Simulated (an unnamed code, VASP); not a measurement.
# Cross-check of Si5C91 (regrown after partial melting: C with 5 % Si on C sites, (111)) between VASP and the unnamed code

Aim: how closely do two programs agree when they are given the same cell, functional and k mesh? The cell is taken from a series of runs on this material, whose earlier steps may have relaxed, scaled, displaced or heated it; both programs get it as it stands.

Method: plane waves, with VASP 6.6.1 beside it; PBE, in the unnamed code.

## Step 1: The structure

The cell holds 192 atoms: 182 C and 10 Si. Cell: a = 10.086 Å, b = 8.735 Å, c = 12.785 Å, α = 90.0°, β = 90.0°, γ = 90.0°. It derives from C (diamond C). As first built, before any earlier steps moved the atoms or strained the cell (in the runner's words): A 2 x 1 x 2 block of diamond C (a = 3.566 A), 5 % of C replaced at random by Si with its (111) planes normal to z; the lower 50 % held fixed, the rest melted at 8000 K for 10 ps and cooled to 500 K at 50 K/ps with the Tersoff potential (Tersoff, Phys. Rev. B 39, 5566 (1989)); then all atoms free for 10 ps at 500 K, the cell's length along z at zero stress. . The structure's axis is c.

## Step 2: unnamed code: single point, PBE

The unnamed code runs on its default PAW (the set named soft_2) files.

A single point takes one fixed geometry, so differences don't come from the geometry; what else differs is listed under the comparison.

Contents of input.yaml:

```yaml
crystal:
  lattice:
    - [10.08617, 0.0, 0.0]
    - [0.0, 8.73488, 0.0]
    - [0.0, 0.0, 12.78522]
  atoms:
    - { symbol: C, position: [0.12854, 0.19842, 0.01187] }
    - { symbol: C, position: [0.12852, 0.19644, 0.13207] }
    - { symbol: C, position: [0.50139, 0.11378, 0.18184] }
    - { symbol: C, position: [0.50048, 0.11224, 0.302] }
    - { symbol: C, position: [0.25155, 0.11031, 0.17605] }
    - { symbol: C, position: [0.25463, 0.10635, 0.29702] }
    - { symbol: C, position: [0.12711, 0.3645, 0.17504] }
    - { symbol: C, position: [0.12791, 0.3673, 0.29612] }
    - { symbol: C, position: [0.37645, 0.69458, 0.01604] }
    - { symbol: C, position: [0.37683, 0.69619, 0.13772] }
    - { symbol: C, position: [0.25257, 0.61274, 0.17901] }
    - { symbol: C, position: [0.25272, 0.61067, 0.30107] }
    - { symbol: C, position: [0.50141, 0.61247, 0.17758] }
    - { symbol: C, position: [0.50038, 0.61062, 0.30028] }
    - { symbol: C, position: [0.37541, 0.8611, 0.18027] }
    - { symbol: C, position: [0.3754, 0.85865, 0.30077] }
    - { symbol: C, position: [0.3768, 0.3626, 0.17784] }
    - { symbol: C, position: [0.37602, 0.36028, 0.30038] }
    - { symbol: C, position: [0.25098, 0.27297, 0.33669] }
    - { symbol: C, position: [0.25118, 0.2528, 0.4543] }
    - { symbol: C, position: [0.49997, 0.27837, 0.34171] }
    - { symbol: C, position: [0.49751, 0.27553, 0.46433] }
    - { symbol: C, position: [0.37632, 0.52616, 0.34291] }
    - { symbol: C, position: [0.38454, 0.53122, 0.4675] }
    - { symbol: C, position: [0.12654, 0.86188, 0.176] }
    - { symbol: C, position: [0.12854, 0.85499, 0.29865] }
    - { symbol: C, position: [0.50117, 0.77683, 0.34119] }
    - { symbol: C, position: [0.50252, 0.77805, 0.46398] }
    - { symbol: C, position: [0.25263, 0.77309, 0.3415] }
    - { symbol: C, position: [0.25152, 0.77332, 0.46408] }
[... 156 atom lines left out ...]
    - { symbol: C, position: [0.74766, 0.93854, 0.50369] }
    - { symbol: C, position: [0.75044, 0.94405, 0.62356] }
    - { symbol: C, position: [0.99891, 0.93497, 0.50242] }
    - { symbol: C, position: [0.99838, 0.94081, 0.62768] }
    - { symbol: Si, position: [0.87413, 0.19397, 0.5042] }
    - { symbol: C, position: [0.87405, 0.19417, 0.64174] }
kpoints:
  mp_grid: { grid: [1, 2, 1] }
hamiltonian:
  xc: pbe
scf:
  occupations: { method: fermi_dirac, width: 0.025 }
output:
  forces: true
  stress: true
  populations: true
  dos:
    method: { smearing: { sigma: 0.15 } }
    de: 0.1
    projected: { site_lists: { C: [C], Si: [Si] } }
  eigenvalues: true
  write_density: true
  write_potential: true
  volumetric_format: npy
```

Command:

```sh
dft run input.yaml --threads 4 --pin off --max-ram 8192MiB --backend cpu --events-out ev --progress --plain --runs-dir out
```

Numbers of over 12 decimals in the logs are rounded to 6 here.

The program printed:

```text
Engine: dft, x86_64-unknown-linux-gnu
Pseudopotentials: kind: paw
Pseudopotential: C, paw, valence charge 4, recommended cutoff 420 eV (normal), C.paw
Pseudopotential: Si, paw, valence charge 4, recommended cutoff 420 eV (normal), Si.paw
Functional definition: PBE
  parameter kappa = 0.804
  parameter beta = 0.066725
  exchange = pbe_x(kappa = kappa, mu = beta*pi^2/3)
  correlation = pbe_c(beta = beta)
Crystal: 192 atoms, lattice volume = 1126.397 Å³
Basis set: ecut = 420 eV, 22063 PW (Γ), exchange–correlation on 144×120×180 points (8 copies of the dense FFT grid, shifted against one another)
Bands: 576, of which v1, the nominal top of the filled ones, is band 384 counted from 1 (383 counted from 0)
Symmetry: 1 space group operations
Space group: P1 (ITA 1), of the structure as read, at distance tolerance 1.0e-4 Å
k-points: 2
Non-local potential: C, projectors of the file, l = 0: 2, l = 1: 2, l = 2: 1
Non-local potential: Si, projectors of the file, l = 0: 2, l = 1: 2, l = 2: 2
PAW form: soft (Blöchl's): semilocal exchange-correlation on the pseudo side does not see the compensation charge
PAW one-centre angular grid: C, 110 points (default); XC on 64 Gauss nodes
PAW one-centre angular grid: Si, 110 points (default); XC on 64 Gauss nodes
Initial density: superposition of atomic densities (neutral atoms: chi_scale 0, normalization atom), corrected by the library's trained network
Initial wavefunctions: pseudopotential atomic-orbital guess
Functional: x = pbe(κ = 0.804, μ = 0.219515), c = pbe(β = 0.066725)
SCF iter   1: F=—  HF=-51953.703195 eV  |F-HF|=—  |Δ(HF+E_count)|=         —  Δρ=1.03e-2  dr2=2.37e0  ethr=1.77e-3  ⟨swp⟩=6.0  Hψ=4672  notcnv=0  defer=359
preconditioner: auto → Kerker (q_TF=auto, 2.560 Å⁻¹)  [metal: Δε(μ)=0.049 eV  Ē_g=16.444 eV  σ=0.025 eV  W_gap=0.45  n_scr=332 (ndim 8)  ℏωp=30.7 eV  f_vac=0.000  D(μ)=15.95/eV (n_scr^D=82)]
SCF iter   2: F=—  HF=-51953.409866 eV  |F-HF|=—  |Δ(HF+E_count)|=   2.93e-1  Δρ=5.64e-3  dr2=9.81e-1  ethr=3.09e-4  ⟨swp⟩=2.0  Hψ=1331  notcnv=0  defer=371
SCF iter   3: F=—  HF=-51953.202445 eV  |F-HF|=—  |Δ(HF+E_count)|=   2.07e-1  Δρ=1.56e-3  dr2=1.61e-1  ethr=1.28e-4  ⟨swp⟩=3.0  Hψ=1125  notcnv=0  defer=371
SCF iter   4: F=—  HF=-51953.177264 eV  |F-HF|=—  |Δ(HF+E_count)|=   2.52e-2  Δρ=7.21e-4  dr2=4.57e-2  ethr=2.10e-5  ⟨swp⟩=3.0  Hψ=1351  notcnv=0  defer=371
SCF iter   5: F=—  HF=-51953.170349 eV  |F-HF|=—  |Δ(HF+E_count)|=   6.92e-3  Δρ=2.84e-4  dr2=1.36e-2  ethr=5.96e-6  ⟨swp⟩=3.0  Hψ=1347  notcnv=0  defer=371
SCF iter   6: F=—  HF=-51953.168566 eV  |F-HF|=—  |Δ(HF+E_count)|=   1.78e-3  Δρ=1.51e-4  dr2=3.83e-3  ethr=1.77e-6  ⟨swp⟩=2.5  Hψ=1084  notcnv=0  defer=371
SCF iter   7: F=—  HF=-51953.167979 eV  |F-HF|=—  |Δ(HF+E_count)|=   5.87e-4  Δρ=7.04e-5  dr2=7.70e-4  ethr=4.98e-7  ⟨swp⟩=2.0  Hψ=1061  notcnv=0  defer=371
SCF iter   8: F=—  HF=-51953.167906 eV  |F-HF|=—  |Δ(HF+E_count)|=   7.22e-5  Δρ=3.35e-5  dr2=1.75e-4  ethr=1.00e-7  ⟨swp⟩=2.0  Hψ=1050  notcnv=0  defer=371
SCF iter   9: F=—  HF=-51953.167879 eV  |F-HF|=—  |Δ(HF+E_count)|=   2.71e-5  Δρ=1.67e-5  dr2=4.27e-5  ethr=2.28e-8  ⟨swp⟩=2.0  Hψ=1047  notcnv=0  defer=371
SCF iter  10: F=—  HF=-51953.168033 eV  |F-HF|=—  |Δ(HF+E_count)|=   1.54e-4  Δρ=8.17e-6  dr2=1.03e-5  ethr=5.56e-9  ⟨swp⟩=1.0  Hψ=1152  notcnv=0  defer=371
SCF iter  11: F=—  HF=-51953.168032 eV  |F-HF|=—  |Δ(HF+E_count)|=   1.36e-6  Δρ=4.35e-6  dr2=2.06e-6  ethr=1.34e-9  ⟨swp⟩=2.0  Hψ=1107  notcnv=0  defer=371
SCF iter  12: F=—  HF=-51953.168032 eV  |F-HF|=—  |Δ(HF+E_count)|=   3.31e-7  Δρ=1.98e-6  dr2=3.18e-7  ethr=2.68e-10  ⟨swp⟩=2.0  Hψ=1100  notcnv=0  defer=371
SCF iter  13: F=-51953.168031 eV  HF=-51953.168032 eV  |F-HF|=4.57e-8  |Δ(HF+E_count)|=   5.08e-8  Δρ=9.30e-7  dr2=5.12e-8  ethr=1.30e-11  ⟨swp⟩=19.0  Hψ=9481  notcnv=0
SCF 1 converged in 13 iterations: F = -51953.168031 eV  dr2 = 5.12e-8
  greatest PAW one-centre occupation: 0.710 electrons in one spin orbital (limit 2), on the Si atom at site 51 (counted from 0), in its partial waves of l = 0
SCF converged after 13 iterations
Free energy (F): -51953.168031 eV
Harris-Foulkes:  -51953.168032 eV  (|F-HF|=4.57e-8)
Internal energy: -51953.139133 eV  (E = F + TS)
E sigma→0 (E₀):  -51953.153582 eV
Entropy (-TS):   -0.028899 eV (-0.151 meV/atom)
Fermi energy:    14.063807 eV
--- Per-component energies (eV) ---
  E_band       = 3630.655147
  E_kinetic    = 17451.428089
  E_local      = -12392.593934  (includes V_loc(G=0)·N_el)
  E_nonlocal   = 5172.505877
  E_hartree    = 3115.212556
  E_xc         = -9494.021375
  E_vxc        = -11573.511321  (∫ρ·V_xc dr)
  E_paw        = -23205.649815  (= ΣΔE_a)
  E_vpaw       = -1257.600040  (= ΣTr[D̂ρ^β])
  E_aug_tail   = 0.001582  (compensation charges beyond the density's cutoff)
  E_ewald      = -32600.022114
  E_smearing   = -0.028899  (= −TS)
  E_closure    = 0.000000  (closes the sum)
[...]
--- Löwdin populations: 192 sites ---
  site symbol       q [e]
     0      C      3.9820
     1      C      3.9802
     2      C      3.9826
     3      C      3.9844
     4      C      3.9893
     5      C      3.9828
     6      C      3.9877
     7      C      3.9825
     8      C      3.9822
     9      C      3.9878
    10      C      3.9856
    11      C      3.9822
    12      C      3.9865
    13      C      3.9826
    14      C      3.9819
    15      C      3.9846
    16      C      3.9861
    17      C      3.9817
    18      C      3.9816
    19      C      4.2562
    20      C      3.9868
    21      C      3.9836
    22      C      3.9798
    23      C      4.2295
[...]
184      C      3.9710
   185      C      3.9929
   186      C      3.9807
   187      C      3.9813
   188      C      3.9868
   189      C      3.9834
   190     Si      2.7809
   191      C      4.2647
  spilling = 0.004248 (of n_electrons = 768.000000)
```

Elapsed: 82 s, on 4 threads of AMD EPYC 7R13 (Zen 3), shared host; peak memory 6 GiB.

The column dr2 measures how far the density is from self-consistency, as an energy; F and HF (Harris–Foulkes) agree once it is small.

## Step 3: VASP: single point, PBE

The same cell, functional, mesh and smearing now go to VASP, with its own data sets.

Lines of VASP's logs that name or quote its potential files are left out.

Contents of INCAR:

```
SYSTEM = Si5C91
PREC = Accurate
ENCUT = 600
EDIFF = 1E-06
NELM = 120
ISMEAR = -1
SIGMA = 0.025
LREAL = Auto
ALGO = Normal
GGA = PE
NBANDS = 518
LORBIT = 11
LWAVE = .FALSE.
LCHARG = .FALSE.
ISIF = 2
LASPH = .TRUE.
GGA_COMPAT = .FALSE.
```

Contents of POSCAR:

```
Si5C91
1.0
   10.0861700000      0.0000000000      0.0000000000
    0.0000000000      8.7348800000      0.0000000000
    0.0000000000      0.0000000000     12.7852200000
C Si
182 10
Direct
    0.1285400000      0.1984200000      0.0118700000
    0.1285200000      0.1964400000      0.1320700000
    0.5013900000      0.1137800000      0.1818400000
    0.5004800000      0.1122400000      0.3020000000
    0.2515500000      0.1103100000      0.1760500000
    0.2546300000      0.1063500000      0.2970200000
    0.1271100000      0.3645000000      0.1750400000
    0.1279100000      0.3673000000      0.2961200000
    0.3764500000      0.6945800000      0.0160400000
    0.3768300000      0.6961900000      0.1377200000
    0.2525700000      0.6127400000      0.1790100000
    0.2527200000      0.6106700000      0.3010700000
    0.5014100000      0.6124700000      0.1775800000
    0.5003800000      0.6106200000      0.3002800000
    0.3754100000      0.8611000000      0.1802700000
    0.3754000000      0.8586500000      0.3007700000
    0.3768000000      0.3626000000      0.1778400000
    0.3760200000      0.3602800000      0.3003800000
    0.2509800000      0.2729700000      0.3366900000
    0.2511800000      0.2528000000      0.4543000000
    0.4999700000      0.2783700000      0.3417100000
    0.4975100000      0.2755300000      0.4643300000
    0.3763200000      0.5261600000      0.3429100000
    0.3845400000      0.5312200000      0.4675000000
    0.1265400000      0.8618800000      0.1760000000
    0.1285400000      0.8549900000      0.2986500000
    0.5011700000      0.7768300000      0.3411900000
    0.5025200000      0.7780500000      0.4639800000
    0.2526300000      0.7730900000      0.3415000000
    0.2515200000      0.7733200000      0.4640800000
[... 156 atom lines left out ...]
    0.2400100000      0.4283700000      0.5210000000
    0.6894300000      0.3280100000      0.8214200000
    0.0024800000      0.2840300000      0.8398300000
    0.6290100000      0.8654600000      0.7984900000
    0.0033500000      0.7794400000      0.8421900000
    0.8741300000      0.1939700000      0.5042000000
```

Contents of KPOINTS:

```
Automatic mesh
0
Gamma
1 2 1
0 0 0
```

PAW data sets: C and Si (PBE family, release 64).

Command:

```sh
export OMP_NUM_THREADS=3
mpirun -np 1 vasp_std
```

The program printed:

```text
[banner, memory and clock lines left out]
running    1 mpi-ranks, on    1 nodes
[...]
Offloading initialized ...    1 GPUs detected
[...]
LDA part: xc-table for (Slater+PW92), standard interpolation
 POSCAR, INCAR and KPOINTS ok, starting setup
[...]
entering main loop
       N       E                     dE             d eps       ncg     rms          rms(c)
DAV:   1     0.282640967687E+04    0.28264E+04   -0.44370E+05  2072   0.163E+03
DAV:   2    -0.148015755274E+04   -0.43066E+04   -0.40784E+04  2524   0.302E+02
DAV:   3    -0.172891802538E+04   -0.24876E+03   -0.24557E+03  2560   0.669E+01
DAV:   4    -0.173432968251E+04   -0.54117E+01   -0.53842E+01  2584   0.977E+00
[...]
DAV:  15    -0.165754947230E+04   -0.30526E-04   -0.35280E-05  2400   0.102E-02    0.115E-02
DAV:  16    -0.165754947466E+04   -0.23647E-05   -0.87170E-06  2520   0.507E-03    0.410E-03
DAV:  17    -0.165754947464E+04    0.17282E-07   -0.15086E-06  1480   0.201E-03
   1 F= -.16575495E+04 E0= -.16575350E+04  d E =-.289235E-01
```

From OUTCAR (step 3):

```text
  FREE ENERGIE OF THE ION-ELECTRON SYSTEM (eV)
  ---------------------------------------------------
  free  energy   TOTEN  =     -1657.5494746449 eV

  energy  without entropy=    -1657.5205511547  energy(sigma->0) =    -1657.53501290
```

The run ends at a pressure of 23.53 GPa, with forces up to 0.077 eV/Å.

## Step 4: Differences

Known differences besides the potentials themselves: the cutoff is 420 eV in the unnamed code and 600 eV in VASP (PREC = Accurate, projectors in real space). Total energies have different zeros and are not compared.

Both answers:

| quantity | unnamed code | VASP | difference |
| --- | --- | --- | --- |
| pressure (GPa) | 23.56 | 23.53 | +0.04 |

The largest component of a force difference here is 48 meV/Å.

## Step 5: Results

```
difference in pressure (single point, PBE)  : 0.036 GPa
r.m.s. force difference (single point, PBE) : 11 meV/Å
```

**Reading.** The r.m.s. force difference is 11 meV/Å (single point, PBE), within the 12 meV/Å picked in this series as the mark of a large difference. Such differences can come from data sets, numerical settings and the points named under the comparisons, not from the functional's error against experiment.

[Lines on the potential files, build, host, timing and source positions are cut from VASP's logs without a mark.]

[Logs are printed without paths, hosts, clocks, repeated set-up lines and the standing remarks that a program may print on its own settings, such as how far it seeks lower states.]

[Hosts, paths, dates, database ids (printed as entryN), source tags and the programs' standing remarks are cut or masked in the printed files.]

[VASP runs that did not converge can be left out without a line of their own.]
